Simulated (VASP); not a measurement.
# MnS with LDA: from relaxation to properties

Wanted: the relaxed cell of MnS and its properties. The steps: rough relaxation of the start cell, relaxing cell and atoms (LDA), second relaxation, single point with fields (LDA), bands along the symmetry lines (LDA), density of states (LDA), core levels (LDA), volume scan with LDA and fit for LDA. The cell is invented: it takes the structure of a Materials Project entry for MnSe (space group 225 there), with some of its atoms replaced by other elements, volume scaled by an estimate. It may not be a known or stable phase. The atoms of the start are displaced at random from the sites of a Fm-3m cell.

Method: LDA, spin-polarised from a ferromagnetic start (one magnetic atom a cell); plane waves and PAW (Mn_pv, S), in the first sound run; inputs show where later runs differ, in VASP 6.6.1.

**1. The starting structure**

Before any relaxation, the start is as follows. Symmetry: P1, No. 1, triclinic system. Conventional cell: a = 3.790 Å, b = 3.790 Å, c = 3.790 Å, α = 60.00°, β = 60.00°, γ = 60.00°. Nearest to Mn lie 6 S at 2.63 to 2.73 Å. Nearest to S lie 6 Mn at 2.63 to 2.73 Å. It derives from MnSe. it takes the structure of a Materials Project entry for MnSe (space group 225 there), with some of its atoms replaced by other elements, volume scaled by an estimate. Farther neighbours and most contacts between anions are not listed.

**2. Rough relaxation of the start cell**

The start is only an estimate, so a cheap relaxation brings it near a minimum before any careful run. LDA, the lowest rung, knows the local density alone.

Contents of INCAR:

```
SYSTEM = MnS
PREC = Normal
ENCUT = 400
EDIFF = 1E-05
NELM = 60
ISMEAR = 0
SIGMA = 0.05
LREAL = .FALSE.
ALGO = Fast
GGA = CA
NBANDS = 16
ISPIN = 2
MAGMOM = 4 0
LMAXMIX = 4
LORBIT = 11
LWAVE = .FALSE.
LCHARG = .FALSE.
IBRION = 2
NSW = 40
ISIF = 3
EDIFFG = -0.04
```

Contents of POSCAR:

```
MnS
1.0
    0.0000000000      2.6798720000      2.6798720000
    2.6798720000      0.0000000000      2.6798720000
    2.6798720000      2.6798720000      0.0000000000
Mn S
1 1
Direct
    0.0043770000     -0.0021970000     -0.0024550000
    0.4888690000      0.5036230000      0.4959170000
```

Contents of KPOINTS:

```
Automatic mesh
0
Gamma
5 5 5
0 0 0
```

Potentials, in the order of the species: Mn_pv and S (LDA family, release 64).

Run with:

```
$ mpirun -np 1 vasp_std
```

The log of the run:

```text
[banner, memory and clock lines left out]
running    1 mpi-ranks, on    1 nodes
 distrk:  each k-point on    1 cores,    1 groups
 distr:  one band on    1 cores,    1 groups

 POSCAR found type information on POSCAR MnS
 POSCAR found :  2 types and       2 ions
 LDA part: xc-table for (Slater(with rela. corr.)+CA(PZ))
 , standard interpolation
 POSCAR, INCAR and KPOINTS ok, starting setup
 FFT: planning ... GRIDC
 FFT: planning ... GRID_SOFT
 FFT: planning ... GRID
 WAVECAR not read
 entering main loop
       N       E                     dE             d eps       ncg     rms          rms(c)
DAV:   1     0.118733033937E+03    0.11873E+03   -0.93319E+03  4168   0.992E+02
DAV:   2    -0.107566835431E+02   -0.12949E+03   -0.12355E+03  4776   0.284E+02
DAV:   3    -0.158963580191E+02   -0.51397E+01   -0.51186E+01  4760   0.643E+01
DAV:   4    -0.159579682917E+02   -0.61610E-01   -0.61603E-01  4792   0.724E+00
DAV:   5    -0.159592586069E+02   -0.12903E-02   -0.12903E-02  4768   0.106E+00    0.105E+01
RMM:   6    -0.148819387731E+02    0.10773E+01   -0.65392E+00  4045   0.220E+01    0.109E+01
RMM:   7    -0.147247461013E+02    0.15719E+00   -0.66621E-01  4038   0.773E+00    0.540E+00
RMM:   8    -0.147177766058E+02    0.69695E-02   -0.53626E-02  4049   0.174E+00    0.268E+00
RMM:   9    -0.147100818295E+02    0.76948E-02   -0.14840E-02  4074   0.116E+00    0.332E-01
RMM:  10    -0.147104932803E+02   -0.41145E-03   -0.33268E-03  4034   0.519E-01    0.182E-01
RMM:  11    -0.147106950040E+02   -0.20172E-03   -0.77694E-04  4069   0.271E-01    0.138E-01
RMM:  12    -0.147107199183E+02   -0.24914E-04   -0.20625E-04  4127   0.137E-01    0.116E-01
RMM:  13    -0.147107260806E+02   -0.61623E-05   -0.62408E-05  3906   0.791E-02
   1 F= -.14710726E+02 E0= -.14709774E+02  d E =-.147107E+02  mag=     4.6058
 curvature:   0.00 expect dE= 0.000E+00 dE for cont linesearch  0.000E+00
 trial: gam= 0.00000 g(F)=  0.184E-03 g(S)=  0.104E+01 ort = 0.000E+00 (trialstep = 0.100E+01)
 search vector abs. value=  0.104E+01
 bond charge predicted
       N       E                     dE             d eps       ncg     rms          rms(c)
DAV:   1    -0.435608751383E+02   -0.28850E+02   -0.33813E+02  4048   0.228E+02    0.580E+01
RMM:   2    -0.341065469532E+02    0.94543E+01   -0.23162E+02  4270   0.161E+02    0.393E+01
RMM:   3    -0.161158490751E+02    0.17991E+02   -0.51248E+01  4046   0.624E+01    0.182E+01
RMM:   4    -0.145515187303E+02    0.15643E+01   -0.34287E+00  4041   0.163E+01    0.120E+01
RMM:   5    -0.148771723878E+02   -0.32565E+00   -0.73253E-01  4407   0.644E+00    0.104E+01
RMM:   6    -0.153905721720E+02   -0.51340E+00   -0.30635E-01  4055   0.471E+00    0.545E+00
RMM:   7    -0.153910239698E+02   -0.45180E-03   -0.75939E-02  4069   0.223E+00    0.356E+00
RMM:   8    -0.154012616897E+02   -0.10238E-01   -0.51601E-02  4182   0.158E+00    0.111E+00
RMM:   9    -0.153980718263E+02    0.31899E-02   -0.12653E-02  4084   0.877E-01    0.821E-01
RMM:  10    -0.153997665366E+02   -0.16947E-02   -0.29746E-03  4108   0.481E-01    0.598E-01
RMM:  11    -0.154012682278E+02   -0.15017E-02   -0.10271E-03  4167   0.280E-01    0.134E-01
RMM:  12    -0.154013155218E+02   -0.47294E-04   -0.27011E-04  4061   0.134E-01    0.913E-02
RMM:  13    -0.154013215383E+02   -0.60166E-05   -0.69496E-05  3376   0.587E-02
   2 F= -.15401322E+02 E0= -.15400789E+02  d E =-.690595E+00  mag=     3.7855
[... from here on, the cycles between the ionic steps are left out ...]
   3 F= -.15412760E+02 E0= -.15412450E+02  d E =-.702034E+00  mag=     3.7846
   4 F= -.15416323E+02 E0= -.15416016E+02  d E =-.705597E+00  mag=     3.7840
   5 F= -.15415839E+02 E0= -.15415532E+02  d E =-.705113E+00  mag=     3.7840
   6 F= -.15422908E+02 E0= -.15422594E+02  d E =-.706913E-02  mag=     3.7840
   7 F= -.15423601E+02 E0= -.15423287E+02  d E =-.776174E-02  mag=     3.7840
   8 F= -.15423626E+02 E0= -.15423313E+02  d E =-.778755E-02  mag=     3.7840
   9 F= -.15423589E+02 E0= -.15423273E+02  d E =0.372657E-04  mag=     3.7840
 trial-energy change:    0.000037  1 .order    0.000015   -0.000621    0.000651
 step:   0.5396(harm=  0.5396)  dis= 0.00022  next Energy=   -15.423778 (dE=-0.152E-03)
 bond charge predicted
       N       E                     dE             d eps       ncg     rms          rms(c)
DAV:   1    -0.154275200709E+02   -0.39309E-02   -0.53688E-02  4032   0.344E+00    0.577E-01
RMM:   2    -0.154247328070E+02    0.27873E-02   -0.15077E-02  4050   0.125E+00    0.580E-01
RMM:   3    -0.154238546810E+02    0.87813E-03   -0.15010E-03  4062   0.368E-01    0.135E-01
RMM:   4    -0.154237795309E+02    0.75150E-04   -0.27670E-04  4140   0.119E-01    0.649E-02
RMM:   5    -0.154237619686E+02    0.17562E-04   -0.50619E-05  3665   0.589E-02    0.339E-02
RMM:   6    -0.154237580459E+02    0.39227E-05   -0.10333E-05  2461   0.294E-02
  10 F= -.15423758E+02 E0= -.15423443E+02  d E =-.131631E-03  mag=     3.7840
 curvature:  -0.27 expect dE=-0.874E-05 dE for cont linesearch -0.461E-05
 trial: gam= 0.00000 g(F)=  0.313E-05 g(S)=  0.292E-04 ort =-0.980E-04 (trialstep = 0.992E+00)
 search vector abs. value=  0.323E-04
 reached required accuracy - stopping structural energy minimisation
```

Elapsed: 65 s, on 1 MPI rank of Intel Xeon 6975P-C (Granite Rapids), shared host; peak memory 0.15 GiB.

The logs omit lines about the potential files and the build; timing stands in the text.

Parts of OUTCAR (step 2):

```text
ion  position               nearest neighbor table
   1  0.004  0.998  0.998-   2 2.63   2 2.65   2 2.67   2 2.69   2 2.71   2 2.73
   2  0.489  0.504  0.496-   1 2.63   1 2.65   1 2.67   1 2.69   1 2.71   1 2.73

  LATTYP: Found a face centered cubic cell.
 ALAT       =     5.3597440000

 Subroutine GETGRP returns: Found  1 space group operations
 (whereof  1 operations were pure point group operations)

The static configuration has the point symmetry C_1 .

 Found     63 irreducible k-points:

   k-points           NKPTS =     63   k-points in BZ     NKDIM =     63   number of bands    NBANDS=     16

   dimension x,y,z NGX =    20 NGY =   20 NGZ =   20
   dimension x,y,z NGXF=    40 NGYF=   40 NGZF=   40

   ENCUT  =  400.0 eV  29.40 Ry    5.42 a.u.   6.18  6.18  6.18*2*pi/ulx,y,z

   NELECT =      19.0000    total number of electrons

 k-points in reciprocal lattice and weights: Automatic mesh
   0.00000000  0.00000000  0.00000000       0.008
   0.20000000  0.00000000  0.00000000       0.016
   0.00000000  0.20000000  0.00000000       0.016
   0.00000000  0.00000000  0.20000000       0.016
   0.20000000  0.20000000  0.20000000       0.016
   0.40000000  0.00000000  0.00000000       0.016
   0.00000000  0.40000000  0.00000000       0.016
   0.00000000  0.00000000  0.40000000       0.016
   0.40000000  0.40000000  0.40000000       0.016
[...]
-0.40000000  0.20000000 -0.20000000       0.016
   0.20000000  0.40000000 -0.40000000       0.016

 average (electrostatic) potential at core
       1 -66.4163       2 -83.8942

 E-fermi :   9.0774

 spin component 1
 k-point     1 :       0.0000    0.0000    0.0000
  band No.  band energies     occupation
    ...
      8       6.1060      1.00000
      9       6.1062      1.00000
     10       7.1525      1.00000
     11       7.1528      1.00000
     12       7.1547      1.00000
     13      13.0558      0.00000
     14      18.5469      0.00000
     15      18.5482      0.00000
     16      18.5494      0.00000

 k-point     2 :       0.2000    0.0000    0.0000
  band No.  band energies     occupation
    ...
      8       6.2850      1.00000
      9       6.2862      1.00000
     10       7.0127      1.00000
     11       8.8310      1.00000
     12       8.8322      1.00000
     13      14.2695      0.00000
     14      17.1142      0.00000
     15      17.8163      0.00000
     16      17.8245      0.00000

 k-point     3 :       0.0000    0.2000    0.0000
  band No.  band energies     occupation
    ...
      8       6.2853      1.00000
      9       6.2862      1.00000
     10       7.0124      1.00000
     11       8.8312      1.00000
     12       8.8323      1.00000
     13      14.2700      0.00000
     14      17.1129      0.00000
     15      17.8173      0.00000
     16      17.8245      0.00000

 k-point     4 :       0.0000    0.0000    0.2000
  band No.  band energies     occupation
    ...
      8       6.2855      1.00000
      9       6.2861      1.00000
     10       7.0124      1.00000
     11       8.8315      1.00000
     12       8.8321      1.00000
     13      14.2701      0.00000
     14      17.1128      0.00000
     15      17.8179      0.00000
     16      17.8240      0.00000

 k-point     5 :       0.2000    0.2000    0.2000
  band No.  band energies     occupation
    ...
      8       6.2850      1.00000
      9       6.2863      1.00000
     10       7.0126      1.00000
     11       8.8309      1.00000
     12       8.8324      1.00000
     13      14.2698      0.00000
     14      17.1135      0.00000
     15      17.8163      0.00000
     16      17.8251      0.00000

 k-point     6 :       0.4000    0.0000    0.0000
  band No.  band energies     occupation
    ...
      6       3.7575      1.00000
      7       3.7578      1.00000
      8       6.8257      1.00000
      9       6.8259      1.00000
     10       7.3343      1.00000
     11      10.5237      0.00000
     12      10.5281      0.00000
     13      12.5782      0.00000
     14      15.3594      0.00000
     15      15.3686      0.00000
    ...

  Total        0.0265351      0.0078761      0.0209957     -0.0007516      0.0007494     -0.0004609
  in kB        1.5196245      0.4510528      1.2023889     -0.0430422      0.0429148     -0.0263940
  external PRESSURE =       1.0576887 kB  Pullay stress =       0.0000000 kB

  energy-cutoff  :      400.00
  volume of cell :       27.98
      direct lattice vectors                 reciprocal lattice vectors
     0.000128684  2.410134548  2.409094568    -0.207580100  0.207463703  0.207551534
     2.408891875 -0.000101032  2.409324402     0.207570665 -0.207433553  0.207512012
     2.408910961  2.410382859 -0.000120336     0.207567416  0.207420826 -0.207521455

 POSITION                                       TOTAL-FORCE (eV/Angst)
 -----------------------------------------------------------------------------------
      2.40293      4.80418      2.40234        -0.001470      0.004218      0.003540
      2.40276      2.39451      2.40295         0.001470     -0.004218     -0.003540
 -----------------------------------------------------------------------------------
    total drift:                               -0.001412     -0.001178      0.000377

  FREE ENERGIE OF THE ION-ELECTRON SYSTEM (eV)
  ---------------------------------------------------
  free  energy   TOTEN  =       -15.4237580459 eV

  energy  without entropy=      -15.4231278243  energy(sigma->0) =      -15.42344294

 reached required accuracy - stopping structural energy minimisation

 total charge
# of ion       s       p       d       tot
------------------------------------------
    1        0.271   6.245   5.119  11.635
    2        1.323   2.418   0.000   3.741
--------------------------------------------------
tot          1.594   8.663   5.119  15.377

 magnetization (x)
# of ion       s       p       d       tot
------------------------------------------
    1        0.052   0.040   3.355   3.447
    2        0.023   0.065   0.000   0.088
--------------------------------------------------
tot          0.074   0.105   3.355   3.535

[... 6 further parts left out ...]
```

CONTCAR:

```
MnS
   1.00000000000000
     0.0001286838734593    2.4101345479389127    2.4090945679818132
     2.4088918748678569   -0.0001010317632213    2.4093244022447502
     2.4089109610868666    2.4103828591620751   -0.0001203360059591
  Mn              S
     1     1
Direct
     0.9965016542915230    0.0007435554983932    0.9967202703702742
     0.4967443457084762    0.5006824445016018    0.4967417296297267
```

The cell holds one magnetic atom, so no antiferromagnetic order fits into it. The k-mesh is coarse for a metal. This relaxation is a rough one on cheap settings, only to bring the start near its minimum. After so large a change of volume the plane waves of the start cell no longer fit, so the final stress carries a basis-set error.

The steps of the relaxation:

| step | energy less that of the first step (eV) | largest force (eV/Å) | pressure (GPa) | volume (Å³) |
| --- | --- | --- | --- | --- |
| 1 | 0.0000 | 0.0436 | -15.79 | 38.49 |
| 2 | -0.6906 | 0.2863 | -4.06 | 28.86 |
| 3 | -0.7020 | 0.3528 | 2.32 | 27.54 |
| 4 | -0.7056 | 0.3337 | 0.19 | 28.00 |
| 5 | -0.7051 | 0.3260 | -0.85 | 28.18 |
| 6 | -0.7122 | 0.0976 | -0.74 | 28.11 |
| 7 | -0.7129 | 0.0243 | -0.42 | 28.06 |
| 8 | -0.7129 | 0.0075 | -0.49 | 28.07 |
| 9 | -0.7129 | 0.0012 | 0.54 | 27.88 |
| 10 | -0.7130 | 0.0057 | 0.11 | 27.98 |

| cell as run | before | after | change |
| --- | --- | --- | --- |
| a (Å) | 3.790 | 3.408 | -10.1 % |
| b (Å) | 3.790 | 3.407 | -10.1 % |
| c (Å) | 3.790 | 3.408 | -10.1 % |
| α (°) | 60.00 | 60.02 | +0.0 % |
| β (°) | 60.00 | 59.98 | -0.0 % |
| volume (Å³/atom) | 19.25 | 13.99 | -27.3 % |

The atoms that moved most (Å, as changes of fractional coordinates times the final cell):

| atom | dx | dy | dz | length |
| --- | --- | --- | --- | --- |
| Mn1 | 0.005 | -0.021 | -0.012 | 0.025 |
| S2 | -0.005 | 0.021 | 0.012 | 0.025 |

Final coordinates:

```cif
data_structure
_symmetry_space_group_name_H-M 'P 1'
_symmetry_Int_Tables_number 1
_cell_length_a 3.4077
_cell_length_b 3.4070
_cell_length_c 3.4078
_cell_angle_alpha 60.016
_cell_angle_beta 59.983
_cell_angle_gamma 60.004
_cell_volume 27.98
loop_
_atom_site_label
_atom_site_type_symbol
_atom_site_fract_x
_atom_site_fract_y
_atom_site_fract_z
_atom_site_occupancy
Mn1 Mn 0.99650 0.00074 0.99672 1
S2 S 0.49674 0.50068 0.49674 1
```

Numbers from this step:

```yaml
electrons: 19
bands: 16
irreducible_k_points: 63
symmetry_operations: 1
free_energy_toten: -15.42 eV
energy_at_zero_smearing: -15.42 eV
fermi_energy: 9.077 eV
pressure: 0.1058 GPa
moment_of_the_cell_from_the_last_line_of_the_log: 3.784 μB
metallic: yes
scf_cycles_over_all_ionic_steps: 78
```

Spin moment in the PAW sphere by atom:

| atom | spin moment in the PAW sphere (μB) |
| --- | --- |
| Mn1 | 3.45 |
| S2 | 0.09 |

It ends with a largest force of 0.006 eV/Å and a pressure of 0.11 GPa.

(Continued in part 2 of 5.)

[Lines on the potential files, build, host, timing and source positions are cut from VASP's logs without a mark.]

[Logs are printed without paths, hosts, clocks, repeated set-up lines and the standing remarks that a program may print on its own settings, such as how far it seeks lower states.]

[Hosts, paths, dates, database ids (printed as entryN), source tags and the programs' standing remarks are cut or masked in the printed files.]

[A measured line is paired with the nearest computed mode of its activity, which favours agreement.]

[In band tables of VASP the shares of atoms and orbitals are scaled to a sum of 1 inside the atoms' spheres.]
